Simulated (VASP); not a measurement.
# Which magnetic order does Mn3O4 (Hausmannite) take?, part 2 of 3

Aim: compare collinear orders of Mn3O4 (Hausmannite). The start is a cell from a database of measured crystal structures.

VASP 6.6.1, plane waves and PAW; the level of theory is named at each step.

Still holding for the runs below: The magnetic state follows from one typed start and may not be the lowest.

So far: Set-up; Magnetic order, start order ferro.

**2. Magnetic order, start order ferro (continued)**

Level of this step: PBE, DFT+U (Mn d 4 eV), spin-polarised, from parallel moments; plane waves and PAW (Mn_pv, O) (VASP).

Spin density in the ac plane of the conventional cell at fractional y = 0.000, with atoms of Mn and O within 0.2 Å of it.

Ten even steps from '0' (-0.1 e/Å³) to '9' (6.2 e/Å³), each cell a mean:
```
7300000000000015
1000000000000001
0000000000000000
0000000000000000
0000000231000000
0000002794000000
0000001573000000
0000000110000000
0000000000000000
0000000000000000
0000000000000000
0000000000000000
0000000000000000
0002310000023100
0026840000268400
0015630000156300
0001100000011000
0000000000000000
0000000000000000
0000000000000000
0000000000000000
0000000000000000
3100000000000002
9400000000000027
```
Columns run along a (5.8 Å), rows up along c (9.4 Å), edges of the conventional cell, whose origin can differ from the input's. Atoms in or near the plane, at fractional coordinates: Mn at (0.00, 0.00), Mn at (0.50, 0.75), Mn at (0.25, 0.37), Mn at (0.75, 0.38), O at (0.28, 0.13), O at (0.72, 0.13), O at (0.78, 0.62), O at (0.22, 0.62).

Valence density in the ac plane of the conventional cell at fractional y = 0.000, with atoms of Mn and O within 0.2 Å of it. It is the smooth field of the valence electrons, not physical close to the nuclei.

Values in e/Å³, 24 rows by 16 columns, each cell a mean:
```
12  5  1  0  0  0  0  0  0  0  0  0  0  0  2  9
 3  1  0  0  0  0  0  0  0  0  0  0  0  0  1  2
 0  0  0  0  0  0  0  0  0  0  0  0  0  0  0  0
 0  0  0  0  0  0  0  1  1  0  0  0  0  0  0  0
 0  0  0  0  0  0  1  5  6  3  0  0  0  0  0  0
 0  0  0  0  0  0  3 12 15  7  1  0  0  0  0  0
 0  0  0  0  0  0  2  9 12  5  1  0  0  0  0  0
 0  0  1  2  2  1  1  2  3  1  1  1  2  2  1  0
 0  1  3  6  5  2  0  0  0  0  1  3  6  5  1  0
 0  1  3  6  5  2  0  0  0  0  1  3  6  5  1  0
 0  0  1  2  2  1  0  0  0  0  0  1  2  2  1  0
 0  0  0  0  0  0  0  0  0  0  0  0  0  0  0  0
 0  0  0  1  1  0  0  0  0  0  0  1  1  0  0  0
 0  0  1  5  6  3  0  0  0  0  1  5  6  3  0  0
 0  0  3 12 15  7  1  0  0  0  3 12 15  7  1  0
 0  0  3  9 12  5  1  0  0  0  3  9 12  5  1  0
 0  0  1  2  3  1  0  0  0  0  1  2  3  1  0  0
 0  0  0  0  0  0  0  0  0  0  0  0  0  0  0  0
 0  0  0  1  1  1  0  0  0  0  1  1  1  0  0  0
 0  0  1  2  4  3  1  0  0  1  2  4  3  1  0  0
 0  0  1  4  7  5  2  0  0  1  3  7  6  2  0  0
 1  0  1  2  5  3  1  0  0  1  2  4  4  1  0  1
 6  3  1  1  1  1  0  0  0  0  1  1  1  1  1  5
15  7  1  0  0  0  0  0  0  0  0  0  0  0  3 12
```
Columns run along a (5.8 Å), rows up along c (9.4 Å), edges of the conventional cell, whose origin can differ from the input's. Atoms in or near the plane, at fractional coordinates: Mn at (0.00, 0.00), Mn at (0.50, 0.75), Mn at (0.25, 0.37), Mn at (0.75, 0.38), O at (0.28, 0.13), O at (0.72, 0.13), O at (0.78, 0.62), O at (0.22, 0.62).

The largest moment at the end is 4.57 μB, and the moments of the cell sum to 26.00 μB.

**3. Magnetic order, start order antiferro**

This step: PBE, DFT+U (Mn d 4 eV), spin-polarised, from moments of both signs; plane waves and PAW (Mn_pv, O) (VASP 6.6.1).

Input file INCAR:

```
SYSTEM = Mn3O4
PREC = Normal
ENCUT = 480
EDIFF = 1E-06
NELM = 150
ISMEAR = -1
SIGMA = 0.05
LREAL = .FALSE.
ALGO = Normal
GGA = PE
NBANDS = 85
ISPIN = 2
MAGMOM = 4.5 -4.5 4.5 -4.5 4.5 -4.5 0 0 0 0 0 0 0 0
LDAU = .TRUE.
LDAUTYPE = 2
LDAUL = 2 -1
LDAUU = 4 0
LDAUJ = 0 0
LDAUPRINT = 1
LASPH = .TRUE.
LMAXMIX = 4
LORBIT = 11
LWAVE = .FALSE.
LCHARG = .TRUE.
KPAR = 4
AMIX = 0.2
BMIX = 1E-04
AMIX_MAG = 0.8
BMIX_MAG = 1E-04
```

Input file POSCAR:

```
Mn3O4
1.0
   -2.8825000000      2.8825000000      4.7210000000
    2.8825000000     -2.8825000000      4.7210000000
    2.8825000000      2.8825000000     -4.7210000000
Mn O
6 8
Direct
    0.0000000000      0.0000000000      0.0000000000
    0.7500000000      0.2500000000      0.5000000000
    0.8750000000      0.6250000000      0.2500000000
    0.3750000000      0.6250000000      0.2500000000
    0.3750000000      0.6250000000      0.7500000000
    0.3750000000      0.1250000000      0.7500000000
    0.6061000000      0.3839000000      0.2222000000
    0.1339000000      0.4117000000      0.2778000000
    0.1617000000      0.3839000000      0.7778000000
    0.1339000000      0.8561000000      0.7222000000
    0.1439000000      0.8661000000      0.2778000000
    0.6161000000      0.3939000000      0.7778000000
    0.5883000000      0.8661000000      0.7222000000
    0.6161000000      0.8383000000      0.2222000000
```

Input file KPOINTS:

```
Automatic mesh
0
Gamma
6 6 6
0 0 0
```

Potentials, in the order of the species: Mn_pv and O (PBE family, release 64).

The run is started by

```console
mpirun -np 4 vasp_std
```

Output:

```text
[... set-up lines as in an earlier step ...]
 entering main loop
       N       E                     dE             d eps       ncg     rms          rms(c)
DAV:   1     0.181994594267E+04    0.18199E+04   -0.64071E+04 10504   0.171E+03
DAV:   2     0.132697987483E+03   -0.16872E+04   -0.15445E+04 10343   0.531E+02
DAV:   3    -0.108995279254E+03   -0.24169E+03   -0.22979E+03 11519   0.205E+02
DAV:   4    -0.122681285872E+03   -0.13686E+02   -0.13513E+02 11531   0.464E+01
DAV:   5    -0.122890391259E+03   -0.20911E+00   -0.20877E+00 11321   0.661E+00    0.510E+01
DAV:   6    -0.107395864076E+03    0.15495E+02   -0.44930E+01 12568   0.415E+01    0.369E+01
DAV:   7    -0.106393658462E+03    0.10022E+01   -0.20647E+01 13036   0.258E+01    0.320E+01
DAV:   8    -0.106473442101E+03   -0.79784E-01   -0.45386E+00 10772   0.175E+01    0.214E+01
DAV:   9    -0.106577093083E+03   -0.10365E+00   -0.17280E+00 11227   0.168E+01    0.178E+01
DAV:  10    -0.106322075030E+03    0.25502E+00   -0.70333E-01 11422   0.982E+00    0.241E+00
DAV:  11    -0.106348037133E+03   -0.25962E-01   -0.27163E-01 10859   0.227E+00    0.913E-01
DAV:  12    -0.106344081716E+03    0.39554E-02   -0.12676E-02 10977   0.846E-01    0.690E-01
DAV:  13    -0.106341760293E+03    0.23214E-02   -0.20083E-02 10725   0.674E-01    0.920E-01
DAV:  14    -0.106341218021E+03    0.54227E-03   -0.36657E-03 13130   0.471E-01    0.193E-01
DAV:  15    -0.106341199941E+03    0.18080E-04   -0.64322E-04 10985   0.136E-01    0.160E-01
DAV:  16    -0.106341017414E+03    0.18253E-03   -0.82417E-04 10943   0.121E-01    0.807E-02
DAV:  17    -0.106341024148E+03   -0.67345E-05   -0.15678E-04 13729   0.112E-01    0.363E-02
DAV:  18    -0.106341017388E+03    0.67600E-05   -0.42307E-05 10826   0.536E-02    0.171E-02
DAV:  19    -0.106341016786E+03    0.60204E-06   -0.16191E-05  9924   0.141E-02    0.753E-03
DAV:  20    -0.106341016728E+03    0.57911E-07   -0.37328E-07  5760   0.305E-03
   1 F= -.10634102E+03 E0= -.10634102E+03  d E =-.213896E-06  mag=    -0.0000
```

The job ended after 97 s (4 MPI ranks of Intel Xeon 6975P-C (Granite Rapids), shared host; peak memory 2.2 GiB).

OUTCAR, selected parts (step 3):

```text
 Found     30 irreducible k-points:

   NELECT =     126.0000    total number of electrons

atom =   1  type =  1  l = 2

 onsite density matrix

spin component  1

  0.9396  0.0000 -0.0000  0.0000  0.0000
  0.0000  0.9422 -0.0000  0.0000  0.0000
 -0.0000 -0.0000  0.9442 -0.0000  0.0003
  0.0000  0.0000 -0.0000  0.9439  0.0000
  0.0000  0.0000  0.0003  0.0000  0.9495

spin component  2

  0.0196 -0.0000  0.0000 -0.0000  0.0000
 -0.0000  0.0697  0.0000  0.0000  0.0000
  0.0000  0.0000  0.0262 -0.0000 -0.0009
 -0.0000  0.0000 -0.0000  0.0652  0.0000
  0.0000  0.0000 -0.0009  0.0000  0.0615

 occupancies and eigenvectors

  o =  0.0196  v =  0.0000  0.0000  0.0000  0.0000  0.0000  1.0000  0.0000  0.0000  0.0000  0.0000      0.0000  0.0000  0.0000  0.0000  0.0000  0.0000  0.0000  0.0000  0.0000  0.0000
  o =  0.0262  v =  0.0000  0.0000  0.0000  0.0000  0.0000  0.0000  0.0000 -0.9997 -0.0000 -0.0254      0.0000  0.0000  0.0000  0.0000  0.0000  0.0000  0.0000  0.0000  0.0000  0.0000
  o =  0.0615  v =  0.0000  0.0000  0.0000  0.0000  0.0000  0.0000 -0.0000 -0.0254  0.0000  0.9997      0.0000  0.0000  0.0000  0.0000  0.0000  0.0000  0.0000  0.0000  0.0000  0.0000
  o =  0.0652  v =  0.0000  0.0000  0.0000  0.0000  0.0000  0.0000 -0.0000 -0.0000 -1.0000  0.0000      0.0000  0.0000  0.0000  0.0000  0.0000  0.0000  0.0000  0.0000  0.0000  0.0000
  o =  0.0697  v =  0.0000  0.0000  0.0000  0.0000  0.0000  0.0000  1.0000 -0.0000 -0.0000  0.0000      0.0000  0.0000  0.0000  0.0000  0.0000  0.0000  0.0000  0.0000  0.0000  0.0000
  o =  0.9396  v =  1.0000  0.0000  0.0000  0.0000  0.0000  0.0000  0.0000  0.0000  0.0000  0.0000      0.0000  0.0000  0.0000  0.0000  0.0000  0.0000  0.0000  0.0000  0.0000  0.0000
  o =  0.9422  v =  0.0000 -1.0000 -0.0000  0.0000  0.0000  0.0000  0.0000  0.0000  0.0000  0.0000      0.0000  0.0000  0.0000  0.0000  0.0000  0.0000  0.0000  0.0000  0.0000  0.0000
  o =  0.9439  v =  0.0000 -0.0000  0.0000 -1.0000 -0.0000  0.0000  0.0000  0.0000  0.0000  0.0000      0.0000  0.0000  0.0000  0.0000  0.0000  0.0000  0.0000  0.0000  0.0000  0.0000
  o =  0.9441  v =  0.0000 -0.0000  0.9984  0.0000 -0.0573  0.0000  0.0000  0.0000  0.0000  0.0000      0.0000  0.0000  0.0000  0.0000  0.0000  0.0000  0.0000  0.0000  0.0000  0.0000
  o =  0.9495  v =  0.0000 -0.0000  0.0573  0.0000  0.9984  0.0000  0.0000  0.0000  0.0000  0.0000      0.0000  0.0000  0.0000  0.0000  0.0000  0.0000  0.0000  0.0000  0.0000  0.0000

atom =   2  type =  1  l = 2

 onsite density matrix

spin component  1

  0.0196  0.0000 -0.0000 -0.0000  0.0000
  0.0000  0.0652 -0.0000  0.0000  0.0000
 -0.0000 -0.0000  0.0262  0.0000  0.0009
 -0.0000  0.0000  0.0000  0.0697 -0.0000
  0.0000  0.0000  0.0009 -0.0000  0.0615

spin component  2

  0.9396  0.0000  0.0000  0.0000  0.0000
  0.0000  0.9439 -0.0000  0.0000 -0.0000
  0.0000 -0.0000  0.9442 -0.0000 -0.0003
  0.0000  0.0000 -0.0000  0.9422 -0.0000
  0.0000 -0.0000 -0.0003 -0.0000  0.9495

 occupancies and eigenvectors

  o =  0.0196  v =  1.0000  0.0000  0.0000  0.0000  0.0000  0.0000  0.0000  0.0000  0.0000  0.0000      0.0000  0.0000  0.0000  0.0000  0.0000  0.0000  0.0000  0.0000  0.0000  0.0000
  o =  0.0262  v =  0.0000  0.0000 -0.9997  0.0000  0.0254  0.0000  0.0000  0.0000  0.0000  0.0000      0.0000  0.0000  0.0000  0.0000  0.0000  0.0000  0.0000  0.0000  0.0000  0.0000
  o =  0.0615  v =  0.0000 -0.0000  0.0254  0.0000  0.9997  0.0000  0.0000  0.0000  0.0000  0.0000      0.0000  0.0000  0.0000  0.0000  0.0000  0.0000  0.0000  0.0000  0.0000  0.0000
  o =  0.0652  v =  0.0000 -1.0000 -0.0000  0.0000 -0.0000  0.0000  0.0000  0.0000  0.0000  0.0000      0.0000  0.0000  0.0000  0.0000  0.0000  0.0000  0.0000  0.0000  0.0000  0.0000
  o =  0.0697  v =  0.0000 -0.0000 -0.0000 -1.0000  0.0000  0.0000  0.0000  0.0000  0.0000  0.0000      0.0000  0.0000  0.0000  0.0000  0.0000  0.0000  0.0000  0.0000  0.0000  0.0000
  o =  0.9396  v =  0.0000  0.0000  0.0000  0.0000  0.0000  1.0000  0.0000  0.0000  0.0000  0.0000      0.0000  0.0000  0.0000  0.0000  0.0000  0.0000  0.0000  0.0000  0.0000  0.0000
  o =  0.9422  v =  0.0000  0.0000  0.0000  0.0000  0.0000  0.0000  0.0000  0.0000 -1.0000 -0.0000      0.0000  0.0000  0.0000  0.0000  0.0000  0.0000  0.0000  0.0000  0.0000  0.0000
  o =  0.9439  v =  0.0000  0.0000  0.0000  0.0000  0.0000  0.0000  1.0000  0.0000  0.0000 -0.0000      0.0000  0.0000  0.0000  0.0000  0.0000  0.0000  0.0000  0.0000  0.0000  0.0000
  o =  0.9441  v =  0.0000  0.0000  0.0000  0.0000  0.0000  0.0000 -0.0000  0.9984  0.0000  0.0573      0.0000  0.0000  0.0000  0.0000  0.0000  0.0000  0.0000  0.0000  0.0000  0.0000
  o =  0.9495  v =  0.0000  0.0000  0.0000  0.0000  0.0000  0.0000  0.0000 -0.0573 -0.0000  0.9984      0.0000  0.0000  0.0000  0.0000  0.0000  0.0000  0.0000  0.0000  0.0000  0.0000

atom =   3  type =  1  l = 2

 onsite density matrix

spin component  1

  0.4766  0.0000 -0.0000 -0.0202  0.0000
  0.0000  0.9555  0.0038 -0.0000  0.0004
 -0.0000  0.0038  0.9782  0.0000  0.0015
 -0.0202 -0.0000  0.0000  0.9523 -0.0000
  0.0000  0.0004  0.0015 -0.0000  0.9656

spin component  2

  0.2715  0.0000 -0.0000  0.0085 -0.0000
  0.0000  0.0515 -0.0002 -0.0000  0.0006
 -0.0000 -0.0002  0.1248  0.0000  0.0097
  0.0085 -0.0000  0.0000  0.0430  0.0000
 -0.0000  0.0006  0.0097  0.0000  0.0632

 occupancies and eigenvectors

[...]
o =  0.4757  v =  0.0000  0.0000  0.0000  0.0000  0.0000 -0.9991 -0.0423 -0.0000  0.0000  0.0000      0.0000  0.0000  0.0000  0.0000  0.0000  0.0000  0.0000  0.0000  0.0000  0.0000
  o =  0.9532  v =  0.0000  0.0000  0.0000  0.0000  0.0000  0.0423 -0.9991 -0.0000  0.0000  0.0000      0.0000  0.0000  0.0000  0.0000  0.0000  0.0000  0.0000  0.0000  0.0000  0.0000
  o =  0.9548  v =  0.0000  0.0000  0.0000  0.0000  0.0000  0.0000  0.0000 -0.1605  0.9870  0.0117      0.0000  0.0000  0.0000  0.0000  0.0000  0.0000  0.0000  0.0000  0.0000  0.0000
  o =  0.9654  v =  0.0000  0.0000  0.0000  0.0000  0.0000  0.0000 -0.0000  0.1142  0.0068  0.9934      0.0000  0.0000  0.0000  0.0000  0.0000  0.0000  0.0000  0.0000  0.0000  0.0000
  o =  0.9790  v =  0.0000  0.0000  0.0000  0.0000  0.0000  0.0000 -0.0000  0.9804  0.1608 -0.1138      0.0000  0.0000  0.0000  0.0000  0.0000  0.0000  0.0000  0.0000  0.0000  0.0000

 E-fermi :   5.5509

 spin component 1
 k-point     1 :       0.0000    0.0000    0.0000
  band No.  band energies     occupation
    ...
     59       4.0154      1.00000
     60       4.1149      1.00000
     61       4.2469      1.00000
     62       4.7224      1.00000
     63       4.8479      1.00000
     64       7.0394      0.00000
     65       7.3081      0.00000
     66       7.9528      0.00000
     67       8.1800      0.00000
     68       8.2765      0.00000
    ...

 k-point     2 :       0.1667    0.0000   -0.0000
  band No.  band energies     occupation
    ...
     59       3.8883      1.00000
     60       4.0667      1.00000
     61       4.2410      1.00000
     62       4.6424      1.00000
     63       4.7869      1.00000
     64       6.9708      0.00000
     65       7.1470      0.00000
     66       8.0358      0.00000
     67       8.2890      0.00000
     68       8.4421      0.00000
    ...

 k-point     3 :       0.3333   -0.0000    0.0000
  band No.  band energies     occupation
    ...
     59       3.6869      1.00000
     60       3.9344      1.00000
     61       4.2056      1.00000
     62       4.4249      1.00000
     63       4.7486      1.00000
     64       6.7932      0.00000
     65       6.8773      0.00000
     66       8.1025      0.00000
     67       8.3190      0.00000
     68       8.7103      0.00000
    ...

 k-point     4 :       0.5000    0.0000    0.0000
  band No.  band energies     occupation
    ...
     59       3.6009      1.00000
     60       3.8598      1.00000
     61       4.1629      1.00000
     62       4.3042      1.00000
     63       4.7395      1.00000
     64       6.6741      0.00000
     65       6.7786      0.00000
     66       8.1285      0.00000
     67       8.3354      0.00000
     68       8.7427      0.00000
    ...

  Total        9.7187551      9.7187551      5.9456490      0.0000000      0.0000000      0.0000000
  in kB       99.2404212     99.2404212     60.7123753      0.0000000      0.0000000      0.0000000
  external PRESSURE =      86.3977392 kB  Pullay stress =       0.0000000 kB

 POSITION                                       TOTAL-FORCE (eV/Angst)
 -----------------------------------------------------------------------------------
      0.00000      0.00000      0.00000        -0.000000      0.000000     -0.012311
      0.00000      2.88250      2.36050         0.000000      0.000000     -0.012311
      0.00000      1.44125      5.90125         0.000000     -0.149509      0.038335
      1.44125     -0.00000      3.54075         0.149509     -0.000000      0.038335
      2.88250      1.44125      1.18025        -0.000000      0.149509      0.038335
      1.44125      2.88250     -1.18025        -0.149509      0.000000      0.038335
      0.00000      1.28098      3.62478         0.000000      0.421359     -0.025566
      1.60152     -0.00000      1.26428        -0.421359     -0.000000     -0.025566
      2.88250      1.60152     -1.09622        -0.000000     -0.421359     -0.025566
      4.16348      0.00000      1.26428         0.421359      0.000000     -0.025566
      2.88250     -1.28098      3.45672         0.000000     -0.346499     -0.006614
      1.60152      2.88250      1.09622        -0.346499      0.000000     -0.006614
      2.88250      1.28098      3.45672        -0.000000      0.346499     -0.006614
      1.28098      0.00000      5.81722         0.346499     -0.000000     -0.006614
 -----------------------------------------------------------------------------------
    total drift:                               -0.000000     -0.000000      0.000060

  FREE ENERGIE OF THE ION-ELECTRON SYSTEM (eV)
  ---------------------------------------------------
  free  energy   TOTEN  =      -106.3410167282 eV

  energy  without entropy=     -106.3410165143  energy(sigma->0) =     -106.34101662

 total charge
# of ion       s       p       d       tot
------------------------------------------
    1        0.231   6.220   4.941  11.391
    2        0.231   6.220   4.941  11.391
    3        0.304   6.344   4.855  11.504
    4        0.304   6.344   4.855  11.504
    5        0.304   6.344   4.855  11.504
    6        0.304   6.344   4.855  11.504
    7        1.564   3.494   0.000   5.058
    8        1.564   3.494   0.000   5.058
    9        1.564   3.494   0.000   5.058
   10        1.564   3.494   0.000   5.058
   11        1.563   3.497   0.000   5.060
   12        1.563   3.497   0.000   5.060
   13        1.563   3.497   0.000   5.060
   14        1.563   3.497   0.000   5.060
--------------------------------------------------
tot         14.185  65.779  29.303 109.267

 magnetization (x)
# of ion       s       p       d       tot
------------------------------------------
    1        0.028   0.049   4.468   4.545
    2       -0.028  -0.049  -4.468  -4.545
    3        0.035   0.031   3.769   3.835
    4       -0.035  -0.031  -3.769  -3.835
    5        0.035   0.031   3.769   3.835
    6       -0.035  -0.031  -3.769  -3.835
    7        0.003   0.054   0.000   0.057
    8       -0.003  -0.054   0.000  -0.057
    9        0.003   0.054   0.000   0.057
   10       -0.003  -0.054   0.000  -0.057
   11        0.007   0.059   0.000   0.066
   12       -0.007  -0.059   0.000  -0.066
   13        0.007   0.059   0.000   0.066
   14       -0.007  -0.059   0.000  -0.066
--------------------------------------------------
tot          0.000   0.000   0.000   0.000

[... 9 parts as in an earlier step ...]

[... 8 further parts left out ...]
```

This step gave:

```yaml
electronic_cycles: 20
free_energy_toten: -106.3410 eV
fermi_energy: 5.551 eV
gap_on_the_k_mesh: 1.358 eV
least_direct_gap_on_the_k_mesh: 1.545 eV
```

Spin moment in the PAW sphere by atom:

| atom | spin moment in the PAW sphere (μB) |
| --- | --- |
| Mn1 | 4.54 |
| Mn2 | -4.54 |
| Mn3 | 3.83 |
| Mn4 | -3.83 |
| Mn5 | 3.83 |
| Mn6 | -3.83 |
| O7 | 0.06 |
| O8 | -0.06 |
| O9 | 0.06 |
| O10 | -0.06 |
| O11 | 0.07 |
| O12 | -0.07 |
| O13 | 0.07 |
| O14 | -0.07 |

Force by atom:

```csv
atom,x (eV/Å),y (eV/Å),z (eV/Å),size
Mn1,0.000,0.000,-0.012,0.012
Mn2,0.000,0.000,-0.012,0.012
Mn3,0.000,-0.150,0.038,0.154
Mn4,0.150,0.000,0.038,0.154
Mn5,0.000,0.150,0.038,0.154
Mn6,-0.150,0.000,0.038,0.154
O7,0.000,0.421,-0.026,0.422
O8,-0.421,0.000,-0.026,0.422
O9,0.000,-0.421,-0.026,0.422
O10,0.421,0.000,-0.026,0.422
O11,0.000,-0.346,-0.007,0.347
O12,-0.346,0.000,-0.007,0.347
O13,0.000,0.346,-0.007,0.347
O14,0.346,0.000,-0.007,0.347
```

Spin density in the ac plane of the conventional cell at fractional y = 0.000, with atoms of Mn and O within 0.2 Å of it.

Ten even steps from '0' (-6.2 e/Å³) to '9' (6.2 e/Å³), each cell a mean:
```
8655544444445557
5555544444445555
5555444444445555
5554444444444455
4444444334444444
4444443102444444
4444444213444444
4445544444455444
4444554444454444
4444444444444444
4445544444445444
4444444444444444
4444444444444444
4443344444433444
4431024444310244
4442134444421344
4444444444444444
4444444444444444
4445554444455544
5445544454445445
5544444454444455
5555544454455555
6555544444445556
9755544444445558
```
Columns run along a (5.8 Å), rows up along c (9.4 Å), edges of the conventional cell, whose origin can differ from the input's. Atoms in or near the plane, at fractional coordinates: Mn at (0.00, 0.00), Mn at (0.50, 0.75), Mn at (0.25, 0.37), Mn at (0.75, 0.38), O at (0.28, 0.13), O at (0.72, 0.13), O at (0.78, 0.62), O at (0.22, 0.62).

[end of part 2 of 3]

[Lines on the potential files, build, host, timing and source positions are cut from VASP's logs without a mark.]

[Logs are printed without paths, hosts, clocks, repeated set-up lines and the standing remarks that a program may print on its own settings, such as how far it seeks lower states.]

[Hosts, paths, dates, database ids (printed as entryN), source tags and the programs' standing remarks are cut or masked in the printed files.]

[Runs that stopped without an error message from VASP are left out.]

[In band tables of VASP the shares of atoms and orbitals are scaled to a sum of 1 inside the atoms' spheres.]
